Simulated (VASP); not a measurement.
# CsCdCl3 (P4/mmm) in VASP: a series of runs

Runs on CsCdCl3. Level: r2SCAN. Tasks: single point.

All numbers are computed with VASP 6.6.1; they aren't measurements. Logs are shortened: lines on timing, memory, paths and dates and some standing lists are left out, and cuts for length are marked.

## Step 1: The cell of the first run

The structure is tetragonal, space group P4/mmm (No. 123). The conventional cell has a = 5.200 Å, b = 5.200 Å, c = 5.148 Å, α = 90.00°, β = 90.00°, γ = 90.00°. Within 4.8 Å of Cs (site symmetry 4/mmm) lie 12 Cl at 3.66 to 3.68 Å and 8 Cd at 4.49 Å. Within 3.4 Å of Cd (site symmetry 4/mmm) lie 6 Cl at 2.57 to 2.60 Å. Within 3.4 Å of Cl (site symmetry mmm) lie 2 Cd at 2.60 Å. Within 3.4 Å of Cl (site symmetry 4/mmm) lie 2 Cd at 2.57 Å.

## Step 2: Single point, r2SCAN (strain -0.0100 x Voigt [0, 1, 0, 0, 0, 0])

File POSCAR:

```
CsCdCl3
1.0
    5.2000000000      0.0000000000      0.0000000000
    0.0000000000      5.1480000000      0.0000000000
    0.0000000000      0.0000000000      5.2000000000
Cs Cd Cl
1 1 3
Direct
    0.0000000000      0.0000000000      0.0000000000
    0.5000000000      0.5000000000      0.5000000000
    0.0000000000      0.5000000000      0.5000000000
    0.5000000000      0.0000000000      0.5000000000
    0.5000000000      0.5000000000      0.0000000000
```

File INCAR.step1:

```
ALGO = Normal ; EDIFF = 1E-4
ENCUT = 520 ; GGA = PE
ISMEAR = 0 ; LASPH = T
LCHARG = F ; LREAL = F
LWAVE = T ; NBANDS = 29
NELM = 60 ; PREC = Accurate
SIGMA = 0.05
```

File INCAR.step2:

```
ALGO = Normal ; EDIFF = 1E-7
ENCUT = 520 ; ISIF = 2
ISMEAR = 0 ; ISTART = 1
LASPH = T ; LCHARG = F
LMIXTAU = T ; LREAL = F
LWAVE = F ; METAGGA = R2SCAN
NBANDS = 29 ; NELM = 60
PREC = Accurate ; SIGMA = 0.05
```

File KPOINTS:

```
k-points
0
Gamma
  6 6 6
```

Potentials or basis: VASP PAW PBE potentials, release 64 (Cs_sv, Cd, Cl).

Launch:

```sh
> cat potpaw_PBE.64/Cs_sv/POTCAR potpaw_PBE.64/Cd/POTCAR potpaw_PBE.64/Cl/POTCAR > POTCAR
> cp INCAR.step1 INCAR
> mpirun -np 1 vasp_std > vasp.out
> cp INCAR.step2 INCAR
> mpirun -np 1 vasp_std > vasp.out
```

OUTCAR:

```text
EDIFF = 1E-7
   ENCUT = 520
   ISIF = 2
   ISMEAR = 0
   ISTART = 1
   LASPH = T
   LREAL = F
   METAGGA = R2SCAN
   NELM = 60
   PREC = Accurate

 ion  position               nearest neighbor table
   1  0.000  0.000  0.000-
   2  0.500  0.500  0.500-   4 2.57   4 2.57   5 2.60   5 2.60   3 2.60   3 2.60
   3  0.000  0.500  0.500-   2 2.60   2 2.60
   4  0.500  0.000  0.500-   2 2.57   2 2.57
   5  0.500  0.500  0.000-   2 2.60   2 2.60

  LATTYP: Found a simple tetragonal cell.
 ALAT       =     5.2000000000
 C/A-ratio  =     0.9900000000

  Lattice vectors:

 A1 = (  -5.2000000000,   0.0000000000,   0.0000000000)
 A2 = (   0.0000000000,   0.0000000000,   5.2000000000)
 A3 = (   0.0000000000,   5.1480000000,   0.0000000000)

Analysis of symmetry for initial positions (statically):
=====================================================================
 Subroutine PRICEL returns:
 Original cell was already a primitive cell.

 Routine SETGRP: Setting up the symmetry group for a
 simple tetragonal supercell.

 Subroutine GETGRP returns: Found 16 space group operations
 (whereof 16 operations were pure point group operations)
 out of a pool of 16 trial point group operations.

The static configuration has the point symmetry D_4h.

Analysis of symmetry for dynamics (positions and initial velocities):
=====================================================================
 Subroutine PRICEL returns:
 Original cell was already a primitive cell.

 Routine SETGRP: Setting up the symmetry group for a
 simple tetragonal supercell.

 Subroutine GETGRP returns: Found 16 space group operations
 (whereof 16 operations were pure point group operations)
 out of a pool of 16 trial point group operations.

The dynamic configuration has the point symmetry D_4h.

 Subroutine INISYM returns: Found 16 space group operations
 (whereof 16 operations are pure point group operations),
 and found     1 'primitive' translations

----------------------------------------------------------------------------------------

                                     Primitive cell

  volume of cell :     139.2019

  direct lattice vectors                    reciprocal lattice vectors
     5.200000000  0.000000000  0.000000000     0.192307692  0.000000000  0.000000000
     0.000000000  5.148000000  0.000000000     0.000000000  0.194250194  0.000000000
     0.000000000  0.000000000  5.200000000     0.000000000  0.000000000  0.192307692

  length of vectors
     5.200000000  5.148000000  5.200000000     0.192307692  0.194250194  0.192307692

  position of ions in fractional coordinates (direct lattice)
     0.000000000  0.000000000  0.000000000
     0.500000000  0.500000000  0.500000000
     0.000000000  0.500000000  0.500000000
     0.500000000  0.000000000  0.500000000
     0.500000000  0.500000000  0.000000000

  ion indices of the primitive-cell ions
   primitive index   ion index
                 1           1
                 2           2
                 3           3
                 4           4
                 5           5

----------------------------------------------------------------------------------------

 KPOINTS: k-points

Automatic generation of k-mesh.
 Grid dimensions read from file:
 generate k-points for:    6    6    6

 Generating k-lattice:

  Cartesian coordinates                     Fractional coordinates (reciprocal lattice)
     0.032051282  0.000000000  0.000000000     0.166666667  0.000000000  0.000000000
     0.000000000  0.032375032  0.000000000     0.000000000  0.166666667  0.000000000
     0.000000000  0.000000000  0.032051282     0.000000000  0.000000000  0.166666667

  Length of vectors
     0.032051282  0.032375032  0.032051282

  Shift w.r.t. Gamma in fractional coordinates (k-lattice)
     0.000000000  0.000000000  0.000000000

 Subroutine IBZKPT returns following result:
 ===========================================

 Found     40 irreducible k-points:

 Following reciprocal coordinates:
            Coordinates               Weight
  0.000000  0.000000  0.000000      1.000000
  0.166667  0.000000  0.000000      4.000000
  0.333333  0.000000  0.000000      4.000000
  0.500000  0.000000  0.000000      2.000000
  0.000000  0.166667  0.000000      2.000000
  0.166667  0.166667  0.000000      8.000000
[... 16 lines left out ...]
  0.166667  0.333333  0.166667      8.000000
  0.333333  0.333333  0.166667     16.000000
 [... further k-points ...]
   k-points           NKPTS =     40   k-points in BZ     NKDIM =     40   number of bands    NBANDS=     29
   number of dos      NEDOS =    301   number of ions     NIONS =      5
   total plane-waves  NPLWV =  64000
   dimension x,y,z NGX =    40 NGY =   40 NGZ =   40
   dimension x,y,z NGXF=    80 NGYF=   80 NGZF=   80
   ions per type =               1   1   3
   NGX,Y,Z   is equivalent  to a cutoff of  12.79, 12.92, 12.79 a.u.
   NGXF,Y,Z  is equivalent  to a cutoff of  25.58, 25.83, 25.58 a.u.
 SYSTEM =  unknown system
   PREC   = accura    normal or accurate (medium, high low for compatibility)
   ISTART =      1    job   : 0-new  1-cont  2-samecut
   ICHARG =      0    charge: 1-file 2-atom 10-const
   ISPIN  =      1    spin polarized calculation?
   LNONCOLLINEAR =      F non collinear calculations
   LSORBIT =      F    spin-orbit coupling
   LASPH  =      T    aspherical Exc in radial PAW
   ENCUT  =  520.0 eV  38.22 Ry    6.18 a.u.   9.67  9.57  9.67*2*pi/ulx,y,z
   NELM   =     60;   NELMIN=  2; NELMDL=  0     # of ELM steps
   EDIFF  = 0.1E-06   stopping-criterion for ELM
   LREAL  =      F    real-space projection
   EDIFFG = 0.1E-05   stopping-criterion for IOM
   NSW    =      0    number of steps for IOM
   IBRION =     -1    ionic relax: 0-MD 1-quasi-New 2-CG
   NFREE  =      0    steps in history (QN), initial steepest desc. (CG)
   ISIF   =      2    stress and relaxation
   ISYM   =      2    0-nonsym 1-usesym 2-fastsym
   POTIM  = 0.5000    time-step for ionic-motion
   TEBEG  =    0.0;   TEEND  =   0.0 temperature during run
   PSTRESS=    0.0 pullay stress
   NELECT =      42.0000    total number of electrons
   NUPDOWN=      -1.0000    fix difference up-down
   EMIN   =  10.00;   EMAX   =-10.00  energy-range for DOS
   EFERMI =   0.00;   METHOD = LEGACY
   ISMEAR =     0;   SIGMA  =   0.05  broadening in eV -4-tet -1-fermi 0-gaus
   EFERMI_NEDOS =   21; number of points for ismear=-14 and -15
   IALGO  =     38    algorithm
   IMIX   =      4    mixing-type and parameters
     AMIX     =   0.40;   BMIX     =  1.00
     AMIX_MAG =   1.60;   BMIX_MAG =  1.00
  volume/ion in A,a.u.               =      27.84       187.88
  Fermi-wavevector in a.u.,A,eV,Ry     =   1.098018  2.074953 16.403781  1.205644
  Thomas-Fermi vector in A             =   2.234388
   LORBIT       =      0    0 simple, 1 ext, 2 COOP (PROOUT), +10 PAW based schemes
   METAGGA = R2SCAN    functional components
   LHFCALC =     F    Hartree Fock is set to
   AEXX    =    0.0000 exact exchange contribution
   IVDW    =     0    specifies the selected vdW correction
   LEPSILON=     F    determine dielectric tensor
   LRPA    =     F    only Hartree local field effects (RPA)
 non-spin polarized calculation
 Gauss-broadening in eV      SIGMA  =   0.05
  energy-cutoff  :      520.00
  volume of cell :      139.20
 maximum number of plane-waves:      3791
 NGX is ok and might be reduce to    40
   NGX = 19   NGY = 19   NGZ = 19

 number of electron      42.0000002 magnetization

 Free energy of the ion-electron system (eV)
  ---------------------------------------------------
  ext. energy  EPLUGINS =         0.00000000
  ---------------------------------------------------
  free energy    TOTEN  =       -72.06066161 eV

  energy without entropy =      -72.06066161  energy(sigma->0) =      -72.06066161

 E-fermi :   0.0588     XC(G=0):  -9.2273

 val. band max:       -0.1896744632   @ k =   0.5000   0.5000   0.5000
 cond. band min:       2.3275130128   @ k =   0.0000   0.0000   0.0000
 fundamental gap:      2.5171874760
 Fermi energy:         0.0588095170

 k-point     1 :       0.0000    0.0000    0.0000
  band No.  band energies     occupation
      1     -19.6893      2.00000
      2     -14.4726      2.00000
      3     -13.9405      2.00000
      4     -13.9000      2.00000
      5      -6.8613      2.00000
      6      -6.8613      2.00000
[... 21 lines left out ...]
     28       7.7864      0.00000
     29      11.7171      0.00000

 k-point     2 :       0.1667    0.0000    0.0000
  band No.  band energies     occupation
      1     -19.6866      2.00000
      2     -14.4434      2.00000
      3     -13.9410      2.00000
      4     -13.9084      2.00000
      5      -6.8784      2.00000
      6      -6.8747      2.00000
[... 21 lines left out ...]
     28       8.0776      0.00000
     29      11.2224      0.00000

 k-point     3 :       0.3333    0.0000    0.0000
  band No.  band energies     occupation
      1     -19.6811      2.00000
      2     -14.3827      2.00000
      3     -13.9471      2.00000
      4     -13.9208      2.00000
      5      -7.1703      2.00000
      6      -6.9101      2.00000
[... 21 lines left out ...]
     28       8.8233      0.00000
     29      10.2017      0.00000

 k-point     4 :       0.5000    0.0000    0.0000
  band No.  band energies     occupation
      1     -19.6784      2.00000
      2     -14.3509      2.00000
      3     -13.9543      2.00000
      4     -13.9235      2.00000
      5      -7.3368      2.00000
      6      -6.9249      2.00000
[... 597 lines left out ...]
     28       9.0989      0.00000
     29       9.7414      0.00000

 k-point    23 :       0.1667    0.3333    0.1667
  band No.  band energies     occupation
      1     -19.6763      2.00000
      2     -14.2786      2.00000
      3     -13.9936      2.00000
      4     -13.9107      2.00000
      5      -7.2500      2.00000
      6      -6.9383      2.00000
[... 21 lines left out ...]
     28       9.2323      0.00000
     29       9.9252      0.00000

 k-point    24 :       0.3333    0.3333    0.1667
  band No.  band energies     occupation
      1     -19.6722      2.00000
      2     -14.2012      2.00000
      3     -13.9873      2.00000
      4     -13.9326      2.00000
      5      -7.3336      2.00000
      6      -7.0750      2.00000
[... 21 lines left out ...]
     28       9.3525      0.00000
     29       9.7749      0.00000

 [... further k-points ...]

------------------------ aborting loop because EDIFF is reached ----------------------------------------

  FORCE on cell =-STRESS in cart. coord.  units (eV):
  Direction    XX          YY          ZZ          XY          YZ          ZX
  --------------------------------------------------------------------------------------
  -------------------------------------------------------------------------------------
  Total        1.4789008      1.9492485      1.4789008      0.0000000      0.0000000      0.0000000
  in kB       17.0217572     22.4353354     17.0217572      0.0000000      0.0000000      0.0000000
  external PRESSURE =      18.8262833 kB  Pullay stress =       0.0000000 kB

 VOLUME and BASIS-vectors are now :
 -----------------------------------------------------------------------------
  energy-cutoff  :      520.00
  volume of cell :      139.20
      direct lattice vectors                 reciprocal lattice vectors
     5.200000000  0.000000000  0.000000000     0.192307692  0.000000000  0.000000000
     0.000000000  5.148000000  0.000000000     0.000000000  0.194250194  0.000000000
     0.000000000  0.000000000  5.200000000     0.000000000  0.000000000  0.192307692

 POSITION                                       TOTAL-FORCE (eV/Angst)
 -----------------------------------------------------------------------------------
      0.00000      0.00000      0.00000         0.000000      0.000000      0.000000
      2.60000      2.57400      2.60000         0.000000      0.000000      0.000000
      0.00000      2.57400      2.60000         0.000000      0.000000      0.000000
      2.60000      0.00000      2.60000         0.000000      0.000000      0.000000
      2.60000      2.57400      0.00000         0.000000      0.000000      0.000000
 -----------------------------------------------------------------------------------
    total drift:                                0.000000      0.000000     -0.000000

  FREE ENERGIE OF THE ION-ELECTRON SYSTEM (eV)
  ---------------------------------------------------
  free  energy   TOTEN  =       -72.0606616089 eV

  energy  without entropy=      -72.0606616089  energy(sigma->0) =      -72.06066161
```

Wall time 8.1 min (1 thread of Intel Xeon 8259CL, shared host); peak memory 0.36 GiB.

Results:

```
Free energy            : -72.0607 eV
Pressure               : 1.9 GPa
Band gap on the k mesh : 2.52 eV (least direct gap 3.17 eV)
```

Stress tensor (GPa, compression positive):
```
1.70 0.00 0.00
0.00 2.24 0.00
0.00 0.00 1.70
```

Caveat: the cell differs from its parent crystal (strain -0.0100 x Voigt [0, 1, 0, 0, 0, 0]); the PAW data sets were made with another functional, which shifts forces and pressure a little; spin-orbit coupling is left out, which moves the levels of the heavy elements. A k mesh can miss the band edges.

## Step 3: Single point, r2SCAN (strain -0.0050 x Voigt [0, 1, 0, 0, 0, 0])

POSCAR, as its differences from that of step 2:

```diff
@@ -3,3 +3,3 @@
     5.2000000000      0.0000000000      0.0000000000
-    0.0000000000      5.1480000000      0.0000000000
+    0.0000000000      5.1740000000      0.0000000000
     0.0000000000      0.0000000000      5.2000000000
```

File INCAR.step1:

```
SYSTEM = CsCdCl3
ALGO     = Normal         ! electronic algorithm
EDIFF    = 1E-4           ! SCF threshold, eV
ENCUT    = 520            ! plane-wave cutoff, eV
GGA      = PE             ! functional
ISMEAR   = 0              ! smearing method
LASPH    = .True.         ! aspherical terms in the spheres
LCHARG   = .False.        ! write CHGCAR
LREAL    = .False.        ! projectors in reciprocal space
LWAVE    = .True.         ! write WAVECAR
NBANDS   = 29             ! bands
NELM     = 80             ! most SCF steps
PREC     = Accurate       ! precision mode
SIGMA    = 0.05           ! smearing width, eV
```

File INCAR.step2:

```
SYSTEM = CsCdCl3
ALGO     = Normal         ! electronic algorithm
EDIFF    = 1E-6           ! SCF threshold, eV
ENCUT    = 520            ! plane-wave cutoff, eV
ISIF     = 2              ! what is computed and relaxed
ISMEAR   = 0              ! smearing method
ISTART   = 1            
LASPH    = .True.         ! aspherical terms in the spheres
LCHARG   = .True.         ! write CHGCAR
LELF     = .True.         ! ELF
LMIXTAU  = .True.       
LREAL    = .False.        ! projectors in reciprocal space
LVHAR    = .True.       
LWAVE    = .False.        ! write WAVECAR
METAGGA  = R2SCAN         ! meta-GGA
NBANDS   = 29             ! bands
NELM     = 80             ! most SCF steps
PREC     = Accurate       ! precision mode
SIGMA    = 0.05           ! smearing width, eV
```

File KPOINTS:

```
k-points
0
Gamma
  6 6 6
  0 0 0
```

Potentials or basis: VASP PAW PBE potentials, release 64 (Cs_sv, Cd, Cl).

Launch:

```sh
> cat potpaw_PBE.64/Cs_sv/POTCAR potpaw_PBE.64/Cd/POTCAR potpaw_PBE.64/Cl/POTCAR > POTCAR
> cp INCAR.step1 INCAR
> mpirun -np 1 vasp_std > vasp.out
> cp INCAR.step2 INCAR
> mpirun -np 1 vasp_std > vasp.out
```

Run time: 7.9 min. Hardware: 1 thread of Intel Xeon 8259CL, shared host; peak memory 0.36 GiB.

Results (log left out):

```yaml
Free_energy: -72.0698 eV
Pressure: 1.7 GPa
Band_gap_on_the_k_mesh: 2.52 eV (least direct gap 3.14 eV)
```

Stress tensor (GPa, compression positive):
```
1.57 0.00 0.00
0.00 1.83 0.00
0.00 0.00 1.57
```

Levels at points of the mesh, in eV from the valence-band top:
| k point | band 17 | band 18 | band 19 | band 20 | band 21 | band 22 | band 23 | band 24 | band 25 | band 26 |
| --- | --- | --- | --- | --- | --- | --- | --- | --- | --- | --- |
| (0.00, 0.00, 0.00) | -0.97 | -0.96 | -0.62 | -0.62 | -0.62 | 2.52 | 6.67 | 6.67 | 6.69 | 7.97 |
| (0.50, 0.00, 0.00) | -1.17 | -0.96 | -0.95 | -0.89 | -0.89 | 5.10 | 7.89 | 7.99 | 8.58 | 8.96 |
| (0.00, 0.50, 0.00) | -1.17 | -0.97 | -0.97 | -0.89 | -0.89 | 5.15 | 7.90 | 8.03 | 8.57 | 8.98 |
| (0.50, 0.50, 0.00) | -1.16 | -1.10 | -1.09 | -0.34 | -0.01 | 7.00 | 8.08 | 8.13 | 8.56 | 8.89 |
| (0.50, 0.00, 0.50) | -1.15 | -1.12 | -1.12 | -0.35 | -0.03 | 6.96 | 8.10 | 8.10 | 8.55 | 8.86 |
| (0.50, 0.50, 0.50) | -0.33 | -0.32 | -0.32 | -0.02 | 0.00 | 6.62 | 6.62 | 6.65 | 8.40 | 8.94 |

Caveat: the cell differs from its parent crystal (strain -0.0050 x Voigt [0, 1, 0, 0, 0, 0]); the PAW data sets were made with another functional, which shifts forces and pressure a little; spin-orbit coupling is left out, which moves the levels of the heavy elements. A k mesh can miss the band edges.
